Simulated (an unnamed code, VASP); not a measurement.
**ZrCu5 (F-43m) in two plane-wave programs**

Wanted: the spread between two codes on one cell, functional and k mesh. The cell is taken from a series of runs on this material, whose earlier steps may have relaxed, scaled, displaced or heated it; both programs get it as it stands.

Program: the unnamed code. Level of theory: plane waves, with VASP 6.6.1 beside it; r2SCAN. Results are calculated unless marked as measured.

### Step 1. The structure

It takes space group F-43m (No. 216, cubic). Conventional cell: a = 6.823 Å, b = 6.823 Å, c = 6.823 Å, α = 90.00°, β = 90.00°, γ = 90.00°. Nearest to Zr lie 16 Cu at 2.83 to 2.95 Å. Nearest to Cu lie 12 Cu at 2.83 Å and 4 Zr at 2.95 Å. Nearest to Cu lie 9 Cu at 2.40 to 2.83 Å and 3 Zr at 2.83 Å. Farther neighbours are not listed.

As a file:

```xyz
6
Lattice="0.0000 3.4115 3.4115 3.4115 0.0000 3.4115 3.4115 3.4115 0.0000" Properties=species:S:1:pos:R:3 pbc="T T T"
Zr    0.0000    0.0000    0.0000
Cu    1.7058    1.7058    1.7058
Cu    4.2584    2.5647    2.5647
Cu    4.2584    4.2584    4.2584
Cu    2.5647    2.5647    4.2584
Cu    2.5647    4.2584    2.5647
```

### Step 2. VASP: relaxation of cell and atoms, r2SCAN

The relaxed volume is the usual yardstick between codes: in a stiff, nearly cubic crystal its relative difference is about their pressure difference at one cell divided by the bulk modulus.

Lines of VASP's logs that name or quote its potential files are left out.

The input, INCAR:

```
SYSTEM = ZrCu5
PREC = Accurate
ENCUT = 660
EDIFF = 1E-07
NELM = 120
ISMEAR = -1
SIGMA = 0.05
LREAL = .FALSE.
ALGO = Normal
METAGGA = R2SCAN
LASPH = .TRUE.
NBANDS = 41
LORBIT = 11
LWAVE = .FALSE.
LCHARG = .FALSE.
ISIF = 3
IBRION = 2
NSW = 80
EDIFFG = -0.005
GGA_COMPAT = .FALSE.
NELMIN = 4
LMIXTAU = .TRUE.
KPAR = 2
```

The input, POSCAR:

```
ZrCu5
1.0
    0.0000000000      3.4115470000      3.4115470000
    3.4115470000      0.0000000000      3.4115470000
    3.4115470000      3.4115470000      0.0000000000
Zr Cu
1 5
Direct
    0.0000000000      0.0000000000      0.0000000000
    0.2500000000      0.2500000000      0.2500000000
    0.1276674482      0.6241108506      0.6241108506
    0.6241108506      0.6241108506      0.6241108506
    0.6241108506      0.6241108506      0.1276674482
    0.6241108506      0.1276674482      0.6241108506
```

The input, KPOINTS:

```
Automatic mesh
0
Gamma
10 10 10
0 0 0
```

The projector-augmented-wave data sets are Zr_sv and Cu (PBE family, release 64).

Run with:

```console
> mpirun -np 2 vasp_std
```

Numbers of over 12 decimals in the logs are rounded to 6 here.

The program printed:

```text
[banner, memory and clock lines left out]
running    2 mpi-ranks, on    1 nodes
 distrk:  each k-point on    1 cores,    2 groups
 distr:  one band on    1 cores,    1 groups

 POSCAR found type information on POSCAR ZrCu
 POSCAR found :  2 types and       6 ions
|                                                                             |
|               ----> ADVICE to this user running VASP <----                  |
|                                                                             |
|     You enforced a specific xc type in the INCAR file but a different       |
|     [... a line on the potential file left out ...]
|     I HOPE YOU KNOW WHAT YOU ARE DOING!                                     |
|                                                                             |

 LDA part: xc-table for (None), standard interpolation
 POSCAR, INCAR and KPOINTS ok, starting setup
 FFT: planning ... GRIDC
 FFT: planning ... GRID_SOFT
 FFT: planning ... GRID
 WAVECAR not read
 entering main loop
       N       E                     dE             d eps       ncg     rms          rms(c)
DAV:   1     0.707311751273E+03    0.70731E+03   -0.35695E+04  3854   0.334E+03
DAV:   2     0.149207996942E+02   -0.69239E+03   -0.66939E+03  4094   0.599E+02
DAV:   3    -0.901962986313E+02   -0.10512E+03   -0.99106E+02  4170   0.270E+02
DAV:   4    -0.982187305196E+02   -0.80224E+01   -0.78447E+01  6593   0.769E+01
DAV:   5    -0.985507862372E+02   -0.33206E+00   -0.33103E+00  6201   0.129E+01    0.267E+01
DAV:   6    -0.853940360796E+02    0.13157E+02   -0.11194E+02  4591   0.198E+02    0.161E+01
DAV:   7    -0.777311796498E+02    0.76629E+01   -0.26083E+01  4800   0.919E+01    0.324E+00
DAV:   8    -0.779785080900E+02   -0.24733E+00   -0.47643E+00  5827   0.436E+01    0.487E+00
DAV:   9    -0.777293932931E+02    0.24911E+00   -0.97459E-01  5687   0.321E+01    0.256E+00
DAV:  10    -0.776652735188E+02    0.64120E-01   -0.33810E-01  5764   0.101E+01    0.834E-01
DAV:  11    -0.776822465172E+02   -0.16973E-01   -0.79014E-02  5315   0.309E+00    0.330E-01
DAV:  12    -0.776836852752E+02   -0.14388E-02   -0.78370E-03  5725   0.212E+00    0.171E-01
DAV:  13    -0.776821804910E+02    0.15048E-02   -0.33141E-03  6008   0.903E-01    0.505E-02
DAV:  14    -0.776838026185E+02   -0.16221E-02   -0.66558E-04  5012   0.245E-01    0.223E-02
DAV:  15    -0.776837368945E+02    0.65724E-04   -0.76806E-05  4819   0.867E-02    0.732E-03
DAV:  16    -0.776838270285E+02   -0.90134E-04   -0.26600E-05  4829   0.448E-02    0.403E-03
DAV:  17    -0.776838431477E+02   -0.16119E-04   -0.17778E-05  4697   0.480E-02    0.342E-03
DAV:  18    -0.776838458073E+02   -0.26595E-05   -0.44382E-06  5390   0.162E-02    0.205E-03
DAV:  19    -0.776838455314E+02    0.27590E-06   -0.35171E-07  4009   0.587E-03    0.231E-03
DAV:  20    -0.776838450811E+02    0.45028E-06   -0.11965E-07  2166   0.732E-03    0.103E-03
DAV:  21    -0.776838450095E+02    0.71566E-07   -0.11732E-07  2497   0.524E-03
   1 F= -.77683845E+02 E0= -.77670408E+02  d E =-.776838E+02
 curvature:   0.00 expect dE= 0.000E+00 dE for cont linesearch  0.000E+00
 trial: gam= 0.00000 g(F)=  0.577E-04 g(S)=  0.141E-02 ort = 0.000E+00 (trialstep = 0.100E+01)
 search vector abs. value=  0.147E-02
 bond charge predicted
       N       E                     dE             d eps       ncg     rms          rms(c)
DAV:   1    -0.777277060563E+02   -0.43861E-01   -0.75621E-01  4331   0.138E+01    0.179E+00
DAV:   2    -0.777125641247E+02    0.15142E-01   -0.42727E-01  4559   0.121E+01    0.105E+00
DAV:   3    -0.776857425183E+02    0.26822E-01   -0.10228E-01  4750   0.620E+00    0.325E-01
DAV:   4    -0.776846022386E+02    0.11403E-02   -0.43093E-03  5944   0.103E+00    0.184E-01
DAV:   5    -0.776843263799E+02    0.27586E-03   -0.78857E-04  5458   0.117E+00    0.119E-01
DAV:   6    -0.776841424527E+02    0.18393E-03   -0.34423E-04  6539   0.583E-01    0.366E-02
DAV:   7    -0.776841082466E+02    0.34206E-04   -0.19993E-04  5937   0.133E-01    0.200E-02
DAV:   8    -0.776841223035E+02   -0.14057E-04   -0.29729E-05  5812   0.743E-02    0.122E-02
DAV:   9    -0.776841231200E+02   -0.81649E-06   -0.51474E-06  6291   0.295E-02    0.520E-03
DAV:  10    -0.776841240706E+02   -0.95066E-06   -0.20368E-06  5366   0.133E-02    0.221E-03
DAV:  11    -0.776841242181E+02   -0.14743E-06   -0.19491E-07  2987   0.456E-03    0.150E-03
DAV:  12    -0.776841244434E+02   -0.22535E-06   -0.45578E-08  2025   0.337E-03    0.761E-04
DAV:  13    -0.776841245386E+02   -0.95148E-07   -0.18088E-08  2018   0.195E-03
   2 F= -.77684125E+02 E0= -.77670669E+02  d E =-.279529E-03
 trial-energy change:   -0.000280  1 .order   -0.000169   -0.001473    0.001134
 step:   0.6245(harm=  0.5650)  dis= 0.00030  next Energy=   -77.684332 (dE=-0.487E-03)
 bond charge predicted
       N       E                     dE             d eps       ncg     rms          rms(c)
DAV:   1    -0.776905822064E+02   -0.64578E-02   -0.10605E-01  4330   0.512E+00    0.680E-01
DAV:   2    -0.776883716903E+02    0.22105E-02   -0.62647E-02  4533   0.468E+00    0.401E-01
DAV:   3    -0.776844547473E+02    0.39169E-02   -0.15005E-02  4734   0.236E+00    0.115E-01
DAV:   4    -0.776843476877E+02    0.10706E-03   -0.59654E-04  6037   0.331E-01    0.679E-02
DAV:   5    -0.776843232577E+02    0.24430E-04   -0.11479E-04  5651   0.424E-01    0.419E-02
DAV:   6    -0.776843167799E+02    0.64778E-05   -0.45440E-05  6518   0.229E-01    0.132E-02
DAV:   7    -0.776843260789E+02   -0.92991E-05   -0.33919E-05  5962   0.537E-02    0.841E-03
DAV:   8    -0.776843274616E+02   -0.13826E-05   -0.51034E-06  5837   0.258E-02    0.514E-03
DAV:   9    -0.776843267680E+02    0.69362E-06   -0.97452E-07  4316   0.128E-02    0.233E-03
DAV:  10    -0.776843268390E+02   -0.71068E-07   -0.58055E-07  4296   0.678E-03
   3 F= -.77684327E+02 E0= -.77670879E+02  d E =-.481830E-03
 curvature:  -0.28 expect dE=-0.195E-05 dE for cont linesearch -0.147E-05
 trial: gam= 0.00000 g(F)=  0.701E-06 g(S)=  0.633E-05 ort =-0.883E-04 (trialstep = 0.925E+00)
 search vector abs. value=  0.703E-05
 reached required accuracy - stopping structural energy minimisation
```

Parts of OUTCAR (step 2):

```text
ion  position               nearest neighbor table
   1  0.000  0.000  0.000-   5 2.83   6 2.83   3 2.83   5 2.83   3 2.83   6 2.83   4 2.83   4 2.83
                             4 2.83   3 2.83   5 2.83   6 2.83   2 2.95   2 2.95   2 2.95   2 2.95
   2  0.250  0.250  0.250-   1 2.95   1 2.95   1 2.95   1 2.95
   3  0.128  0.624  0.624-   4 2.40   5 2.40   6 2.40   6 2.43   5 2.43   4 2.43   1 2.83   1 2.83
                             1 2.83
   4  0.624  0.624  0.624-   3 2.40   5 2.40   6 2.40   3 2.43   6 2.43   5 2.43   1 2.83   1 2.83
                             1 2.83
   5  0.624  0.624  0.128-   3 2.40   4 2.40   6 2.40   6 2.43   3 2.43   4 2.43   1 2.83   1 2.83
                             1 2.83
   6  0.624  0.128  0.624-   3 2.40   4 2.40   5 2.40   3 2.43   5 2.43   4 2.43   1 2.83   1 2.83
                             1 2.83

  LATTYP: Found a face centered cubic cell.
 ALAT       =     6.8230940000

 Subroutine GETGRP returns: Found 24 space group operations
 (whereof 24 operations were pure point group operations)

The static configuration has the point symmetry T_d .

 Found     47 irreducible k-points:

   k-points           NKPTS =     47   k-points in BZ     NKDIM =     47   number of bands    NBANDS=     41

   dimension x,y,z NGX =    40 NGY =   40 NGZ =   40
   dimension x,y,z NGXF=    80 NGYF=   80 NGZF=   80

   ENCUT  =  660.0 eV  48.51 Ry    6.96 a.u.  10.11 10.11 10.11*2*pi/ulx,y,z

   NELECT =      67.0000    total number of electrons

 k-points in reciprocal lattice and weights: Automatic mesh
   0.00000000  0.00000000  0.00000000       0.001
   0.10000000  0.00000000  0.00000000       0.008
   0.20000000  0.00000000  0.00000000       0.008
   0.30000000  0.00000000  0.00000000       0.008
   0.40000000  0.00000000  0.00000000       0.008
   0.50000000  0.00000000  0.00000000       0.004
   0.10000000  0.10000000  0.00000000       0.006
   0.20000000  0.10000000  0.00000000       0.024
   0.30000000  0.10000000  0.00000000       0.024
[...]
-0.30000000  0.40000000  0.20000000       0.024
  -0.30000000  0.50000000  0.20000000       0.012

 average (electrostatic) potential at core
       1 -81.2637       2 -68.5106       3 -68.6952       4 -68.6952       5 -68.6952
       6 -68.6952

 E-fermi :   8.4047

 k-point     1 :       0.0000    0.0000    0.0000
  band No.  band energies     occupation
    ...
     30       6.6226      2.00000
     31       7.2451      2.00000
     32       7.2451      2.00000
     33       7.2451      2.00000
     34       8.1643      1.98378
     35       8.6412      0.01750
     36       8.6412      0.01750
     37      12.1640      0.00000
     38      12.1640      0.00000
     39      12.1640      0.00000
    ...

 k-point     2 :       0.1000    0.0000    0.0000
  band No.  band energies     occupation
    ...
     30       6.6226      2.00000
     31       6.8968      2.00000
     32       7.3010      2.00000
     33       7.3010      2.00000
     34       8.2911      1.81287
     35       8.7234      0.00340
     36       8.7234      0.00340
     37      11.8750      0.00000
     38      12.1867      0.00000
     39      12.1867      0.00000
    ...

 k-point     3 :       0.2000    0.0000    0.0000
  band No.  band energies     occupation
    ...
     30       6.2249      2.00000
     31       6.6226      2.00000
     32       7.4241      2.00000
     33       7.4241      2.00000
     34       8.3937      1.10908
     35       8.9168      0.00007
     36       8.9168      0.00007
     37      11.5320      0.00000
     38      12.1089      0.00000
     39      12.1089      0.00000
    ...

  Total       -0.0161987     -0.0161987     -0.0161987      0.0000000     -0.0000000      0.0000000
  in kB       -0.3256297     -0.3256297     -0.3256297      0.0000000     -0.0000000      0.0000000
  external PRESSURE =      -0.3256297 kB  Pullay stress =       0.0000000 kB

  energy-cutoff  :      660.00
  volume of cell :       79.70
      direct lattice vectors                 reciprocal lattice vectors
     0.000000000  3.415695428  3.415695428    -0.146383075  0.146383075  0.146383075
     3.415695428 -0.000000000  3.415695428     0.146383075 -0.146383075  0.146383075
     3.415695428  3.415695428 -0.000000000     0.146383075  0.146383075 -0.146383075

 POSITION                                       TOTAL-FORCE (eV/Angst)
 -----------------------------------------------------------------------------------
      0.00000      0.00000      0.00000        -0.000000     -0.000000      0.000000
      1.70785      1.70785      1.70785        -0.000000      0.000000      0.000000
      4.26385      2.56754      2.56754         0.001100     -0.001100     -0.001100
      4.26385      4.26385      4.26385         0.001100      0.001100      0.001100
      2.56754      2.56754      4.26385        -0.001100     -0.001100      0.001100
      2.56754      4.26385      2.56754        -0.001100      0.001100     -0.001100
 -----------------------------------------------------------------------------------
    total drift:                               -0.000001     -0.000001     -0.000001

  FREE ENERGIE OF THE ION-ELECTRON SYSTEM (eV)
  ---------------------------------------------------
  free  energy   TOTEN  =       -77.6843268390 eV

  energy  without entropy=      -77.6574310540  energy(sigma->0) =      -77.67087895

 reached required accuracy - stopping structural energy minimisation

 total charge
# of ion       s       p       d       tot
------------------------------------------
    1        2.188   5.989   1.467   9.644
    2        0.417   0.366   9.132   9.915
    3        0.521   0.485   9.155  10.161
    4        0.521   0.485   9.155  10.161
    5        0.521   0.485   9.155  10.161
    6        0.521   0.485   9.155  10.161
--------------------------------------------------
tot          4.690   8.296  47.219  60.205

[... 3 further parts left out ...]
```

The run keeps the 24 symmetry operations of its start, so it cannot find a distortion of lower symmetry.

[end of part 1 of 2]

[Lines on the potential files, build, host, timing and source positions are cut from VASP's logs without a mark.]

[Logs are printed without paths, hosts, clocks, repeated set-up lines and the standing remarks that a program may print on its own settings, such as how far it seeks lower states.]

[Hosts, paths, dates, database ids (printed as entryN), source tags and the programs' standing remarks are cut or masked in the printed files.]

[VASP runs that did not converge can be left out without a line of their own.]
